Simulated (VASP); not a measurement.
# BaF2 (Frankdicksonite): F into a neighbouring F vacancy, part 3 of 5

Wanted: the minimum-energy path in BaF2 (Frankdicksonite) for this move: F into a neighbouring F vacancy. The start is a cell from a database of measured crystal structures.

VASP 6.6.1; PBEsol; plane waves and PAW (Ba_sv, F).

So far. Step 2 (Relax the host): The run ended after 2 ionic steps, 0.001 eV below its first step, once forces and stress met EDIFFG = -0.02.

## (3) Relax the start (continued)

Relaxation path:

```tsv
step	energy less that of the first step (eV)	largest force (eV/Å)
1	0.0000	1.3025
2	-0.3214	0.8138
3	-0.5126	0.4346
4	-0.5138	0.4048
5	-0.5707	0.2525
6	-0.6248	0.2738
7	-0.6544	0.1145
8	-0.6630	0.1231
9	-0.6734	0.0674
10	-0.6779	0.0679
11	-0.6779	0.0719
12	-0.6806	0.0477
```

The atoms that moved most (Å):

```tsv
atom	dx	dy	dz	length
F27	0.004	0.189	-0.021	0.190
F28	-0.183	0.025	0.033	0.188
F31	-0.027	-0.183	0.012	0.185
F30	0.178	-0.005	-0.009	0.179
Ba10	-0.089	-0.101	0.098	0.167
F25	0.012	-0.020	0.165	0.167
F33	0.003	-0.003	-0.155	0.155
Ba5	0.088	-0.052	-0.070	0.124
```

The relaxed structure:

```
Ba F
1.0
     0.00000    6.18084    6.18084
     6.18084    0.00000    6.18084
     9.27125    9.27125    0.00000
Ba F
12 23
Direct
  0.00017 0.99991 0.00095
  0.00098 0.00084 0.33156
  0.99989 0.99977 0.66712
  0.99924 0.49808 0.00127
  0.98312 0.50396 0.33863
  0.00293 0.49926 0.66458
  0.49840 0.99923 0.00112
  0.50446 0.98329 0.33847
  0.49923 0.00358 0.66443
  0.50838 0.50825 0.98397
  0.50453 0.50493 0.33765
  0.49605 0.49640 0.67131
  0.37601 0.37666 0.58246
  0.37331 0.37279 0.91846
  0.37484 0.87371 0.25213
  0.37605 0.87213 0.58364
  0.37480 0.87788 0.91466
  0.87310 0.37458 0.25223
  0.87189 0.37555 0.58392
  0.87789 0.37458 0.91477
  0.87361 0.87336 0.25211
  0.87748 0.87764 0.57793
  0.87240 0.87234 0.92152
  0.12438 0.12403 0.08464
  0.13864 0.13887 0.40700
  0.12452 0.12466 0.75013
  0.13895 0.61015 0.09345
  0.13962 0.61187 0.40606
  0.12196 0.62526 0.75138
  0.61092 0.13914 0.09315
  0.61220 0.13947 0.40600
  0.62537 0.12272 0.75111
  0.60999 0.61033 0.09311
  0.62319 0.62343 0.41923
  0.62756 0.62795 0.74555
```

This step gave:

* electronic cycles: 112
* electrons: 280
* free energy (TOTEN): -207.2920 eV
* Fermi energy: -1.836 eV
* gap on the k-mesh: 6.030 eV
* least direct gap on the k-mesh: 6.093 eV

The run ended after 12 ionic steps, 0.681 eV below its first step, once the forces on the free atoms met EDIFFG = -0.05.

## (4) Relax the end

The end state is relaxed in the same way, so that both ends share their errors.

This cell carries charge +1, set by NELECT and balanced by a uniform background.

The input, INCAR:

```
SYSTEM = Ba12F23
PREC = Normal
ENCUT = 400
EDIFF = 1E-05
NELM = 120
ISMEAR = 0
SIGMA = 0.05
LREAL = Auto
ALGO = Fast
GGA = PS
NELECT = 280
LORBIT = 11
LWAVE = .FALSE.
LCHARG = .FALSE.
NCORE = 6
IBRION = 2
NSW = 60
ISIF = 2
EDIFFG = -0.05
POTIM = 0.4
MAXMIX = 40
ISYM = 0
```

The input, POSCAR:

```
Ba12F23
1.0
    0.0000000000      6.1808363936      6.1808363936
    6.1808363936      0.0000000000      6.1808363936
    9.2712545904      9.2712545904      0.0000000000
Ba F
12 23
Direct
   -0.0044863982     -0.0004136461      0.0011018218
   -0.0041308993      0.0019028353      0.3358471860
    0.0008356051      0.0019217637      0.6656966831
   -0.0011887684      0.4988765256      0.0008221730
   -0.0013550680      0.5035097584      0.3320064492
   -0.0089225024      0.5009422581      0.6693259408
    0.5015048032     -0.0047436038      0.0044931367
    0.5016161941     -0.0043366077      0.3335263975
    0.5011162083      0.0006052483      0.6651715670
    0.5008197142      0.4986090581      0.0000529742
    0.4993114932      0.4976131960      0.3331024070
    0.4964029535      0.5000606501      0.6666402875
    0.3724695204      0.3773560630      0.5849055904
    0.3731217287      0.3761387748      0.9170109726
    0.3728934411      0.8733552973      0.2520136016
    0.3709878302      0.8755949010      0.5847344237
    0.3784578330      0.8768077983      0.9135189582
    0.8737020971      0.3693803137      0.2512105852
    0.8760750487      0.3731591542      0.5845571836
    0.8775255769      0.3747399798      0.9154823657
    0.8774559520      0.8732208738      0.2526177298
    0.8756373448      0.8741280639      0.5826366738
    0.8750569514      0.8755059690      0.9165639229
    0.1281156621      0.1200245920      0.0830459053
    0.3800611854      0.3742014287      0.2480016366
    0.1229548251      0.1240286889      0.7517111037
    0.1199349842      0.6263784769      0.0886089091
    0.1238866977      0.6210824909      0.4175965004
    0.1259684266      0.6279995496      0.7483640707
    0.6191241973      0.1310107443      0.0814017356
    0.6296841741      0.1208597842      0.4159376010
    0.6253476877      0.1305687616      0.7474705155
    0.6206121969      0.6305941612      0.0839616056
    0.6240035257      0.6219011160      0.4172801377
    0.6199320632      0.6291098664      0.7512879053
```

The input, KPOINTS:

```
Automatic mesh
0
Gamma
2 2 1
0 0 0
```

Potentials, in the order of the species: Ba_sv and F (PBE family, release 64).

Command:

```sh
mpirun -np 6 vasp_std
```

The program printed:

```text
[banner, memory and clock lines left out]
running    6 mpi-ranks, on    1 nodes
 distrk:  each k-point on    6 cores,    1 groups
 distr:  one band on    6 cores,    1 groups

 POSCAR found type information on POSCAR BaF
 POSCAR found :  2 types and      35 ions
 [... a notice as in an earlier step ...]

 [... a notice as in an earlier step ...]

 LDA part: xc-table for (Slater+PW92), standard interpolation
 [... a notice as in an earlier step ...]

 POSCAR, INCAR and KPOINTS ok, starting setup
 FFT: planning ... GRIDC
 FFT: planning ... GRID_SOFT
 FFT: planning ... GRID
 WAVECAR not read
 entering main loop
       N       E                     dE             d eps       ncg     rms          rms(c)
DAV:   1     0.208033775391E+04    0.20803E+04   -0.12746E+05  1344   0.127E+03
DAV:   2    -0.393348045110E+02   -0.21197E+04   -0.20625E+04  1656   0.324E+02
DAV:   3    -0.216090217936E+03   -0.17676E+03   -0.17592E+03  1616   0.993E+01
DAV:   4    -0.223891633305E+03   -0.78014E+01   -0.77958E+01  1864   0.176E+01
DAV:   5    -0.224035897771E+03   -0.14426E+00   -0.14425E+00  1936   0.261E+00BRMIX: very serious problems
 the old and the new charge density differ
 old charge density:   281.00000 new  280.00000
    0.262E+01
RMM:   6    -0.206474689476E+03    0.17561E+02   -0.71987E+01  1344   0.168E+01    0.139E+01
RMM:   7    -0.206533001639E+03   -0.58312E-01   -0.11390E+01  1472   0.460E+00    0.888E+00
RMM:   8    -0.206426226515E+03    0.10678E+00   -0.24144E+00  1373   0.413E+00    0.158E+00
RMM:   9    -0.206484022162E+03   -0.57796E-01   -0.97184E-01  1812   0.148E+00    0.784E-01
RMM:  10    -0.206549349413E+03   -0.65327E-01   -0.16842E-01  1861   0.685E-01    0.328E-01
RMM:  11    -0.206562938338E+03   -0.13589E-01   -0.69416E-02  1944   0.417E-01    0.204E-01
RMM:  12    -0.206565586534E+03   -0.26482E-02   -0.29500E-02  2203   0.230E-01    0.102E-01
RMM:  13    -0.206566739336E+03   -0.11528E-02   -0.11875E-02  2170   0.159E-01    0.905E-02
RMM:  14    -0.206567172952E+03   -0.43362E-03   -0.65226E-03  2079   0.128E-01    0.409E-02
RMM:  15    -0.206567474960E+03   -0.30201E-03   -0.36231E-03  2095   0.833E-02    0.375E-02
RMM:  16    -0.206567617540E+03   -0.14258E-03   -0.16996E-03  1914   0.593E-02    0.157E-02
RMM:  17    -0.206567719453E+03   -0.10191E-03   -0.10074E-03  1724   0.370E-02    0.165E-02
RMM:  18    -0.206567752818E+03   -0.33365E-04   -0.34583E-04  1679   0.247E-02    0.600E-03
RMM:  19    -0.206567775309E+03   -0.22491E-04   -0.20561E-04  1623   0.210E-02    0.216E-02
RMM:  20    -0.206567781054E+03   -0.57451E-05   -0.99325E-05  1534   0.135E-02
   1 F= -.20656778E+03 E0= -.20656778E+03  d E =-.206568E+03
 curvature:   0.00 expect dE= 0.000E+00 dE for cont linesearch  0.000E+00
 trial: gam= 0.00000 g(F)=  0.420E+00 g(S)=  0.000E+00 ort = 0.000E+00 (trialstep = 0.100E+01)
 search vector abs. value=  0.420E+00
 bond charge predicted
       N       E                     dE             d eps       ncg     rms          rms(c)
DAV:   1    -0.206776115503E+03   -0.20834E+00   -0.56674E+01  1472   0.206E+01    0.139E+00
RMM:   2    -0.206966240071E+03   -0.19012E+00   -0.16978E+00  1344   0.329E+00    0.167E+00
RMM:   3    -0.206905613900E+03    0.60626E-01   -0.22269E-01  1347   0.112E+00    0.784E-01
RMM:   4    -0.206903871220E+03    0.17427E-02   -0.14407E-01  1467   0.770E-01    0.247E-01
RMM:   5    -0.206905536265E+03   -0.16650E-02   -0.26745E-02  1547   0.368E-01    0.320E-01
RMM:   6    -0.206906395702E+03   -0.85944E-03   -0.77912E-03  1913   0.138E-01    0.304E-01
RMM:   7    -0.206905948226E+03    0.44748E-03   -0.33025E-03  1608   0.120E-01    0.171E-01
RMM:   8    -0.206906003542E+03   -0.55316E-04   -0.79095E-04  1869   0.531E-02    0.115E-01
RMM:   9    -0.206905944272E+03    0.59270E-04   -0.47563E-04  1663   0.414E-02    0.667E-02
RMM:  10    -0.206905949233E+03   -0.49610E-05   -0.18810E-04  1633   0.217E-02    0.439E-02
RMM:  11    -0.206905947370E+03    0.18634E-05   -0.47382E-05  1027   0.112E-02
   2 F= -.20690595E+03 E0= -.20690595E+03  d E =-.338166E+00
[... from here on, the cycles between the ionic steps are left out ...]
   3 F= -.20709848E+03 E0= -.20709848E+03  d E =-.530696E+00
   4 F= -.20709918E+03 E0= -.20709918E+03  d E =-.531399E+00
   5 F= -.20716090E+03 E0= -.20716090E+03  d E =-.617168E-01
   6 F= -.20722780E+03 E0= -.20722780E+03  d E =-.128621E+00
   7 F= -.20726219E+03 E0= -.20726219E+03  d E =-.343843E-01
   8 F= -.20727165E+03 E0= -.20727165E+03  d E =-.438464E-01
   9 F= -.20728322E+03 E0= -.20728322E+03  d E =-.115713E-01
  10 F= -.20728810E+03 E0= -.20728810E+03  d E =-.164563E-01
 curvature:  -3.31 expect dE=-0.526E-02 dE for cont linesearch -0.322E-04
 trial: gam= 0.25112 g(F)=  0.159E-02 g(S)=  0.000E+00 ort = 0.291E-03 (trialstep = 0.276E+01)
 search vector abs. value=  0.229E-02
 bond charge predicted
       N       E                     dE             d eps       ncg     rms          rms(c)
DAV:   1    -0.207283998310E+03    0.40992E-02   -0.38672E+00  1424   0.564E+00    0.273E-01
RMM:   2    -0.207291268785E+03   -0.72705E-02   -0.80716E-02  1344   0.776E-01    0.138E-01
RMM:   3    -0.207291398495E+03   -0.12971E-03   -0.62568E-03  1395   0.199E-01    0.117E-01
RMM:   4    -0.207291353407E+03    0.45088E-04   -0.20626E-03  1662   0.877E-02    0.103E-01
RMM:   5    -0.207291185431E+03    0.16798E-03   -0.75659E-04  1671   0.537E-02    0.506E-02
RMM:   6    -0.207291156052E+03    0.29379E-04   -0.44479E-04  1553   0.367E-02    0.188E-02
RMM:   7    -0.207291172844E+03   -0.16792E-04   -0.19278E-04  1635   0.223E-02    0.200E-02
RMM:   8    -0.207291172490E+03    0.35322E-06   -0.38370E-05   985   0.103E-02
  11 F= -.20729117E+03 E0= -.20729117E+03  d E =-.306779E-02
 trial-energy change:   -0.003068  1 .order   -0.002994   -0.004592   -0.001396
 step:   3.7715(harm=  3.9639)  dis= 0.00764  next Energy=  -207.291432 (dE=-0.333E-02)
 reached required accuracy - stopping structural energy minimisation
```

It took 11 min on 6 MPI ranks of AMD EPYC 7R43, shared host; peak memory 0.99 GiB; 63 min of CPU time.

OUTCAR, selected parts (step 4):

```text
NELECT = 280

 ion  position               nearest neighbor table
   1  0.996  1.000  0.001-  23 2.65  27 2.66  26 2.67  20 2.68  24 2.68  30 2.69  21 2.69  17 2.73
                             7 4.32   5 4.34   8 4.34  10 4.34   4 4.36   3 4.36   6 4.37   4 4.38
   2  0.996  0.002  0.336-  31 2.61  18 2.62  22 2.64  21 2.65  15 2.69  24 2.71  28 2.72   9 4.32
                            11 4.34   3 4.35   8 4.36   4 4.37   5 4.37   5 4.37   6 4.38   8 4.38
   3  0.001  0.002  0.666-  16 2.64  19 2.65  26 2.66  29 2.67  32 2.68  23 2.69  22 2.69   6 4.34
                             2 4.35  12 4.36   9 4.36   1 4.36   8 4.37   9 4.38   5 4.38  12 4.38
   4  0.999  0.499  0.001-  20 2.67  14 2.67  18 2.68  23 2.69  33 2.70  29 2.70  24 2.70  27 2.71
                             7 4.34  10 4.36  11 4.36   5 4.36   1 4.36  12 4.37   2 4.37   6 4.37
   5  0.999  0.504  0.332-  27 2.61  21 2.64  28 2.65  34 2.67  19 2.70  18 2.71  25 2.72   8 4.32
                             1 4.34  11 4.36   4 4.36   2 4.37  10 4.37   2 4.37   6 4.38   3 4.38
   6  0.991  0.501  0.669-  20 2.64  19 2.64  35 2.65  22 2.66  26 2.69  28 2.70  29 2.72  13 2.72
                            10 4.31   9 4.33   3 4.34  12 4.35   1 4.37   4 4.37   2 4.38   5 4.38
   7  0.502  0.995  0.004-  33 2.60  30 2.63  15 2.65  24 2.67  23 2.67  17 2.70  14 2.72  32 2.75
                             1 4.32   8 4.32  11 4.33   4 4.34  10 4.37  10 4.37   2 4.38   4 4.40
   8  0.502  0.996  0.334-  15 2.66  34 2.67  21 2.68  16 2.69  31 2.69  30 2.70  25 2.70   7 4.32
                             5 4.32   1 4.34  12 4.35   2 4.36  11 4.37   3 4.37   9 4.37  11 4.37
   9  0.501  0.001  0.665-  35 2.65  17 2.66  31 2.67  22 2.67  16 2.68  13 2.69  32 2.70  26 2.70
                             2 4.32   6 4.33  11 4.35  12 4.35   3 4.36   8 4.37   3 4.38  12 4.39
  10  0.501  0.499  0.000-  30 2.62  25 2.65  35 2.66  14 2.67  20 2.69  33 2.70  17 2.70  27 2.72
                             6 4.31   1 4.34  11 4.36   4 4.36   7 4.37   5 4.37   7 4.37   4 4.38
  11  0.499  0.498  0.333-  25 2.64  33 2.67  18 2.67  34 2.68  28 2.68  15 2.68  31 2.69  13 2.70
                             7 4.33   2 4.34   9 4.35  10 4.36   5 4.36   4 4.36   8 4.37  12 4.37
  12  0.496  0.500  0.667-  13 2.64  32 2.64  29 2.64  34 2.67  16 2.68  14 2.68  35 2.71  19 2.71
                             6 4.35   8 4.35   9 4.35   3 4.36   4 4.37  11 4.37   3 4.38  10 4.38
  13  0.372  0.377  0.585-  12 2.64   9 2.69  11 2.70   6 2.72
  14  0.373  0.376  0.917-   4 2.67  10 2.67  12 2.68   7 2.72
  15  0.373  0.873  0.252-   7 2.65   8 2.66  11 2.68   2 2.69
  16  0.371  0.876  0.585-   3 2.64  12 2.68   9 2.68   8 2.69
  17  0.378  0.877  0.914-   9 2.66   7 2.70  10 2.70   1 2.73
  18  0.874  0.369  0.251-   2 2.62  11 2.67   4 2.68   5 2.71
  19  0.876  0.373  0.585-   6 2.64   3 2.65   5 2.70  12 2.71
  20  0.878  0.375  0.915-   6 2.64   4 2.67   1 2.68  10 2.69
  21  0.877  0.873  0.253-   5 2.64   2 2.65   8 2.68   1 2.69
  22  0.876  0.874  0.583-   2 2.64   6 2.66   9 2.67   3 2.69
  23  0.875  0.876  0.917-   1 2.65   7 2.67   3 2.69   4 2.69
  24  0.128  0.120  0.083-   7 2.67   1 2.68   4 2.70   2 2.71
  25  0.380  0.374  0.248-  11 2.64  10 2.65   8 2.70   5 2.72
  26  0.123  0.124  0.752-   3 2.66   1 2.67   6 2.69   9 2.70
  27  0.120  0.626  0.089-   5 2.61   1 2.66   4 2.71  10 2.72
[...]
34  0.624  0.622  0.417-   8 2.67  12 2.67   5 2.67  11 2.68
  35  0.620  0.629  0.751-   6 2.65   9 2.65  10 2.66  12 2.71

 Found      4 irreducible k-points:

 E-fermi :  -1.8286

 k-point     1 :       0.0000    0.0000    0.0000
  band No.  band energies     occupation
    ...
    136      -2.2660      2.00000
    137      -2.2647      2.00000
    138      -2.2304      2.00000
    139      -2.2205      2.00000
    140      -2.2101      2.00000
    141       3.8789      0.00000
    142       4.9501      0.00000
    143       5.0750      0.00000
    144       5.1414      0.00000
    145       5.1737      0.00000
    ...

 k-point     2 :       0.5000    0.0000    0.0000
  band No.  band energies     occupation
    ...
    136      -2.2173      2.00000
    137      -2.2071      2.00000
    138      -2.1832      2.00000
    139      -2.1677      2.00000
    140      -2.1500      2.00000
    141       4.3361      0.00000
    142       5.2240      0.00000
    143       5.2997      0.00000
    144       5.4036      0.00000
    145       5.4819      0.00000
    ...

  Total      -29.8545202    -29.9123914    -30.3362279      0.2501641      0.0288011     -0.0325462
  in kB      -67.5239251    -67.6548163    -68.6134350      0.5658125      0.0651413     -0.0736119
  external PRESSURE =     -67.9307255 kB  Pullay stress =       0.0000000 kB

 POSITION                                       TOTAL-FORCE (eV/Angst)
 -----------------------------------------------------------------------------------
      9.25516      9.25071      0.03810        -0.022948     -0.024405      0.027845
      9.20045      9.20564     12.28930         0.011394      0.011718      0.011557
     12.46418     12.45376     12.25293         0.008048      0.019473     -0.022795
      3.09455      6.20442      9.24552        -0.001087      0.000329      0.002238
      6.23340      9.20045      9.33669         0.002737      0.008413     -0.015162
      9.27326     12.35796      9.27448        -0.003560     -0.007462      0.009426
      0.02742      3.08732      3.06963         0.006974      0.003254     -0.004145
      9.19295      6.23701      9.34100         0.016739     -0.002765     -0.003002
      6.18735      9.26080      3.09874        -0.014360     -0.001889      0.000751
      3.09278      3.08249      6.17517        -0.018443     -0.009882      0.011654
      6.19186      6.19230      6.16162         0.003249      0.003733     -0.007828
      9.26859      9.25624      6.17106         0.017908      0.015623      0.000146
      7.72623      7.71370      4.63696         0.004683      0.009554     -0.008609
     10.82421     10.81266      4.63463        -0.002624      0.008341     -0.005789
      7.89920      4.64846      7.70695         0.008573     -0.014531      0.004771
     10.81726      7.54029      7.72320         0.001211     -0.007907     -0.013978
     13.89979     10.81723      7.73476        -0.011541      0.002429      0.002304
      4.64105      7.90373      7.70510         0.003234      0.002216      0.008144
      7.56129     10.81119      7.71749        -0.019678     -0.002054     -0.002691
     10.82973     13.89062      7.72822        -0.010279     -0.002036      0.009818
      7.70685      7.71737     10.82414         0.008540     -0.012785      0.016136
     10.82160     10.81442     10.98511         0.004352      0.006253      0.000093
     13.93160     13.92844     10.77534         0.005440      0.000186     -0.008553
      1.54944      1.54884      1.51898        -0.003955     -0.009666     -0.007701
      4.64087      4.64143      4.45774        -0.013323     -0.002655      0.006670
      7.72689      7.71760      1.55782         0.006370      0.009167     -0.000092
      4.65471      1.53538      4.64029         0.002135     -0.004920      0.007511
      7.71536      4.61886      4.63513         0.011567     -0.005280     -0.006000
     10.82441      7.74158      4.61110         0.002486      0.005402     -0.006790
      1.53659      4.64885      4.64338         0.003846     -0.001230      0.006742
      4.61621      7.71932      4.63993        -0.006265     -0.000248     -0.012194
      7.75075     10.81183      4.61641         0.005976      0.007981     -0.015223
      4.67543      4.66621      7.68734         0.012828      0.016961     -0.025016
      7.71493      7.71813      7.73623         0.002234     -0.002711      0.016128
     10.79724     10.78212      7.74736        -0.022460     -0.018606      0.023632
 -----------------------------------------------------------------------------------
    total drift:                               -0.000486     -0.002586     -0.007848

  FREE ENERGIE OF THE ION-ELECTRON SYSTEM (eV)
  ---------------------------------------------------
  free  energy   TOTEN  =      -207.2911724905 eV

  energy  without entropy=     -207.2911724905  energy(sigma->0) =     -207.29117249

 total charge
# of ion       s       p       d       tot
------------------------------------------
    1        1.994   5.635   0.238   7.866
    2        1.997   5.632   0.264   7.893
    3        1.996   5.630   0.257   7.883
    4        1.993   5.632   0.228   7.853
    5        1.996   5.632   0.262   7.890
    6        1.992   5.631   0.223   7.846
    7        1.992   5.632   0.228   7.853
    8        1.996   5.632   0.261   7.889
    9        1.992   5.631   0.223   7.846
   10        1.992   5.631   0.224   7.847
   11        1.992   5.631   0.224   7.847
   12        1.992   5.631   0.223   7.845
   13        1.768   4.366   0.000   6.134
   14        1.767   4.364   0.000   6.131
   15        1.767   4.362   0.000   6.129
   16        1.767   4.358   0.000   6.125
   17        1.767   4.365   0.000   6.132
   18        1.767   4.362   0.000   6.129
   19        1.767   4.358   0.000   6.125
   20        1.767   4.364   0.000   6.132
   21        1.770   4.375   0.000   6.145
   22        1.767   4.360   0.000   6.127
   23        1.768   4.369   0.000   6.137
   24        1.768   4.368   0.000   6.136
   25        1.767   4.361   0.000   6.128
   26        1.768   4.367   0.000   6.135
   27        1.767   4.366   0.000   6.133
   28        1.768   4.368   0.000   6.135
   29        1.767   4.365   0.000   6.133
   30        1.767   4.366   0.000   6.133
   31        1.768   4.368   0.000   6.135
   32        1.767   4.365   0.000   6.133
   33        1.767   4.363   0.000   6.130
   34        1.768   4.367   0.000   6.135
   35        1.767   4.362   0.000   6.130
--------------------------------------------------
tot         64.575 167.969   2.855 235.400

[... 6 parts as in an earlier step ...]

[... 3 further parts left out ...]
```

[end of part 3 of 5]

[Lines on the potential files, build, host, timing and source positions are cut from VASP's logs without a mark.]

[Logs are printed without paths, hosts, clocks, repeated set-up lines and the standing remarks that a program may print on its own settings, such as how far it seeks lower states.]

[Hosts, paths, dates, database ids (printed as entryN), source tags and the programs' standing remarks are cut or masked in the printed files.]

[Runs that stopped without an error message from VASP are left out.]
